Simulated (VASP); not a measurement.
# Ti2Te2P in VASP: single point with PBE+D3(BJ)

Aim: the single point of Ti2Te2P with PBE+D3(BJ).

Everything below comes from runs of VASP 6.6.1. Logs are shortened: lines on timing, memory, paths and dates and some standing lists are left out, and cuts for length are marked.

## 1. The slab as given

The cell holds a slab with vacuum, 5 atoms: a = 3.586 Å, b = 3.586 Å, c = 38.484 Å, α = 90.00°, β = 90.00°, γ = 120.00°.

## 2. Single point, PBE+D3(BJ)

INCAR reads:

```
SYSTEM = Ti2Te2P
ALGO = Fast ; DIPOL = 0.5 0.5 0.500
EDIFF = 1E-6 ; ENCUT = 520
GGA = PE ; IDIPOL = 3
ISIF = 2 ; ISMEAR = 0
IVDW = 12 ; LASPH = .TRUE.
LCHARG = .FALSE. ; LDIPOL = .TRUE.
LREAL = .FALSE. ; LWAVE = .FALSE.
NBANDS = 28 ; NELM = 100
PREC = Accurate ; SIGMA = 0.1
```

KPOINTS reads:

```
k-points
0
G
  12 12 1
  0 0 0
```

POSCAR reads:

```
Ti2Te2P
1.0
    3.5856003913      0.0000000000      0.0000000000
   -1.7928001957      3.1052210267      0.0000000000
    0.0000000000      0.0000000000     38.4838221275
Te Ti P
2 2 1
Direct
    0.0000000000      0.0000000000      0.4181755808
    0.3333333333      0.6666666667      0.5818244192
    0.3333333333      0.6666666667      0.4659275545
    0.0000000000      0.0000000000      0.5340724455
    0.6666666667      0.3333333333      0.5000000000
```

Potentials or basis: VASP PAW PBE potentials, release 64 (Te, Ti_sv, P).

Command:

```
$ cat potpaw_PBE.64/Te/POTCAR potpaw_PBE.64/Ti_sv/POTCAR potpaw_PBE.64/P/POTCAR > POTCAR
$ mpirun -np 1 vasp_std > vasp.out
```

OUTCAR:

```text
SYSTEM = Ti2Te2P
   EDIFF = 1E-6
   ENCUT = 520
   GGA = PE
   ISIF = 2
   ISMEAR = 0
   IVDW = 12
   LASPH = .TRUE.
   LREAL = .FALSE.
   NELM = 100
   PREC = Accurate
 IVDW          = 12

 ion  position               nearest neighbor table
   1  0.000  0.000  0.418-   3 2.77   3 2.77   3 2.77
   2  0.333  0.667  0.582-   4 2.77   4 2.77   4 2.77
   3  0.333  0.667  0.466-   5 2.45   5 2.45   5 2.45   1 2.77   1 2.77   1 2.77
   4  0.000  0.000  0.534-   5 2.45   5 2.45   5 2.45   2 2.77   2 2.77   2 2.77
   5  0.667  0.333  0.500-   3 2.45   3 2.45   4 2.45   4 2.45   4 2.45   3 2.45

  LATTYP: Found a hexagonal cell.
 ALAT       =     3.5856003913
 C/A-ratio  =    10.7328809482

  Lattice vectors:

 A1 = (   3.5856003913,   0.0000000000,   0.0000000000)
 A2 = (  -1.7928001957,   3.1052210267,   0.0000000000)
 A3 = (   0.0000000000,   0.0000000000,  38.4838221275)

Analysis of symmetry for initial positions (statically):
=====================================================================
 Subroutine PRICEL returns:
 Original cell was already a primitive cell.

 Routine SETGRP: Setting up the symmetry group for a
 hexagonal supercell.

 Subroutine GETGRP returns: Found 12 space group operations
 (whereof  6 operations were pure point group operations)
 out of a pool of 24 trial point group operations.

The static configuration has the point symmetry C_3v.
 The point group associated with its full space group is D_3d.

Analysis of symmetry for dynamics (positions and initial velocities):
=====================================================================
 Subroutine PRICEL returns:
 Original cell was already a primitive cell.

 Routine SETGRP: Setting up the symmetry group for a
 hexagonal supercell.

 Subroutine GETGRP returns: Found 12 space group operations
 (whereof  6 operations were pure point group operations)
 out of a pool of 24 trial point group operations.

The dynamic configuration has the point symmetry C_3v.
 The point group associated with its full space group is D_3d.

 Subroutine INISYM returns: Found 12 space group operations
 (whereof  6 operations are pure point group operations),
 and found     1 'primitive' translations

----------------------------------------------------------------------------------------

                                     Primitive cell

  volume of cell :     428.4820

  direct lattice vectors                    reciprocal lattice vectors
[... 98 lines left out ...]
   NELECT =      41.0000    total number of electrons
   NUPDOWN=      -1.0000    fix difference up-down
   EMIN   =  10.00;   EMAX   =-10.00  energy-range for DOS
   EFERMI =   0.00;   METHOD = LEGACY
   ISMEAR =     0;   SIGMA  =   0.10  broadening in eV -4-tet -1-fermi 0-gaus
   EFERMI_NEDOS =   21; number of points for ismear=-14 and -15
   IALGO  =     68    algorithm
   IMIX   =      4    mixing-type and parameters
     AMIX     =   0.40;   BMIX     =  1.00
     AMIX_MAG =   1.60;   BMIX_MAG =  1.00
  volume/ion in A,a.u.               =      85.70       578.31
  Fermi-wavevector in a.u.,A,eV,Ry     =   0.748787  1.415003  7.628551  0.560683
  Thomas-Fermi vector in A             =   1.845156
   LORBIT       =      0    0 simple, 1 ext, 2 COOP (PROOUT), +10 PAW based schemes
   GGA     = PE    functional components
   LHFCALC =     F    Hartree Fock is set to
   AEXX    =    0.0000 exact exchange contribution
   IVDW    =    12    specifies the selected vdW correction
   LEPSILON=     F    determine dielectric tensor
   LRPA    =     F    only Hartree local field effects (RPA)
 non-spin polarized calculation
 RMM-DIIS sequential band-by-band and
 Gauss-broadening in eV      SIGMA  =   0.10
  energy-cutoff  :      520.00
  volume of cell :      428.48
 maximum number of plane-waves:     11627
 NGX is ok and might be reduce to    28
   NGX = 13   NGY = 13   NGZ =143

 dipolmoment           0.000000      0.000000      0.000000 electrons x Angstroem

 number of electron      41.0000000 magnetization

 dipolmoment           0.000000      0.000000     -0.000001 electrons x Angstroem

 Free energy of the ion-electron system (eV)
  ---------------------------------------------------
  ext. energy  EPLUGINS =         0.00000000
  ---------------------------------------------------
  free energy    TOTEN  =       -31.89979774 eV

  energy without entropy =      -31.88651085  energy(sigma->0) =      -31.89315429

 E-fermi :  -1.6991     XC(G=0):  -2.9258

 val. band max:       -1.7510856641   @ k =   0.0000   0.0000   0.0000
 cond. band min:      -1.6816402078   @ k =   0.4167   0.1667   0.0000
 fundamental gap:      0.0694454562
 Fermi energy:        -1.6990753245

 k-point     1 :       0.0000    0.0000    0.0000
  band No.  band energies     occupation
      1     -58.8056      2.00000
      2     -58.7933      2.00000
      3     -35.1192      2.00000
      4     -35.0678      2.00000
      5     -35.0678      2.00000
      6     -35.0514      2.00000
[... 578 lines left out ...]
     27       0.9381      0.00000
     28       1.3846      0.00000

------------------------ aborting loop because EDIFF is reached ----------------------------------------

 vacuum level on the upper side and lower side of the slab       (xc-potential included)        -0.108        -0.108

 Edisp (eV)   -2.23685

 E8    (eV) :    -1.0473

  FORCE on cell =-STRESS in cart. coord.  units (eV):
  Direction    XX          YY          ZZ          XY          YZ          ZX
  --------------------------------------------------------------------------------------
  -------------------------------------------------------------------------------------
  Total      -0.01580    -0.01580     0.01034     0.00000    -0.00000     0.00000
  in kB      -0.05907    -0.05907     0.03867     0.00000    -0.00000     0.00000
  external pressure =       -0.03 kB  Pullay stress =        0.00 kB

 VOLUME and BASIS-vectors are now :
 -----------------------------------------------------------------------------
  energy-cutoff  :      520.00
  volume of cell :      428.48
      direct lattice vectors                 reciprocal lattice vectors
     3.585600391  0.000000000  0.000000000     0.278893321  0.161019134  0.000000000
    -1.792800196  3.105221027  0.000000000     0.000000000  0.322038268  0.000000000
     0.000000000  0.000000000 38.483822127     0.000000000  0.000000000  0.025984945

 POSITION                                       TOTAL-FORCE (eV/Angst)
 -----------------------------------------------------------------------------------
      0.00000      0.00000     16.09299         0.000000      0.000000     -0.006801
     -0.00000      2.07015     22.39083         0.000000     -0.000000      0.006801
     -0.00000      2.07015     17.93067         0.000000      0.000000      0.001951
      0.00000      0.00000     20.55315        -0.000000      0.000000     -0.001951
      1.79280      1.03507     19.24191        -0.000000      0.000000     -0.000000
 -----------------------------------------------------------------------------------
    total drift:                                0.000000     -0.000000     -0.000076

  FREE ENERGIE OF THE ION-ELECTRON SYSTEM (eV)
  ---------------------------------------------------
  free  energy   TOTEN  =       -34.1366466384 eV

  energy  without entropy=      -34.1233597514  energy(sigma->0) =      -34.13000319

 vacuum level on the upper side and lower side of the slab         3.066         3.066
```

OSZICAR:

```text
N       E                     dE             d eps       ncg     rms          rms(c)
DAV:   1     0.349017387311E+03    0.34902E+03   -0.18269E+04  1352   0.113E+03
DAV:   2     0.922600421964E+01   -0.33979E+03   -0.33407E+03  1328   0.305E+02
DAV:   3    -0.305696229862E+02   -0.39796E+02   -0.39375E+02  1636   0.986E+01
[... 29 lines left out ...]
RMM:  33    -0.318997931184E+02   -0.22220E-05   -0.19202E-05  1270   0.154E-02    0.436E-03
RMM:  34    -0.318997951492E+02   -0.20307E-05   -0.18583E-05  1392   0.154E-02    0.213E-03
RMM:  35    -0.318997963671E+02   -0.12180E-05   -0.12511E-05  1227   0.129E-02    0.157E-03
RMM:  36    -0.318997971995E+02   -0.83239E-06   -0.10338E-05  1100   0.120E-02    0.125E-03
RMM:  37    -0.318997977351E+02   -0.53556E-06   -0.83397E-06  1053   0.114E-02
   1 F= -.34136647E+02 E0= -.34130003E+02  d E =-.132869E-01
```

stdout:

```text
POSCAR found type information on POSCAR TeTiP
 POSCAR found :  3 types and       5 ions
 scaLAPACK will be used
 LDA part: xc-table for (Slater+PW92), standard interpolation
 POSCAR, INCAR and KPOINTS ok, starting setup
 FFT: planning ... GRIDC
 FFT: planning ... GRID_SOFT
 FFT: planning ... GRID
 WAVECAR not read
 entering main loop
WARNING in EDDRMM: call to ZHEGV failed, returncode =   8  4     12
WARNING in EDDRMM: call to ZHEGV failed, returncode =   8  4     13
WARNING in EDDRMM: call to ZHEGV failed, returncode =   8  4      4
```

It took 6.9 min on 1 thread of Intel Xeon 6975P-C (Granite Rapids), shared host; peak memory 0.67 GiB.

Results:

```yaml
Free_energy: -34.1366 eV
Largest_force: 0.007 eV/Å
Band_gap_on_the_k_mesh: none (metal or under the smearing width)
Dispersion_energy_per_atom: -0.447 eV
```

Forces on the atoms (eV/Å):
```
Te   0.000  0.000 -0.007
Te   0.000  0.000  0.007
Ti   0.000  0.000  0.002
Ti   0.000  0.000 -0.002
P    0.000  0.000  0.000
```

The run has no spin-orbit coupling, so splittings on Te are missing.
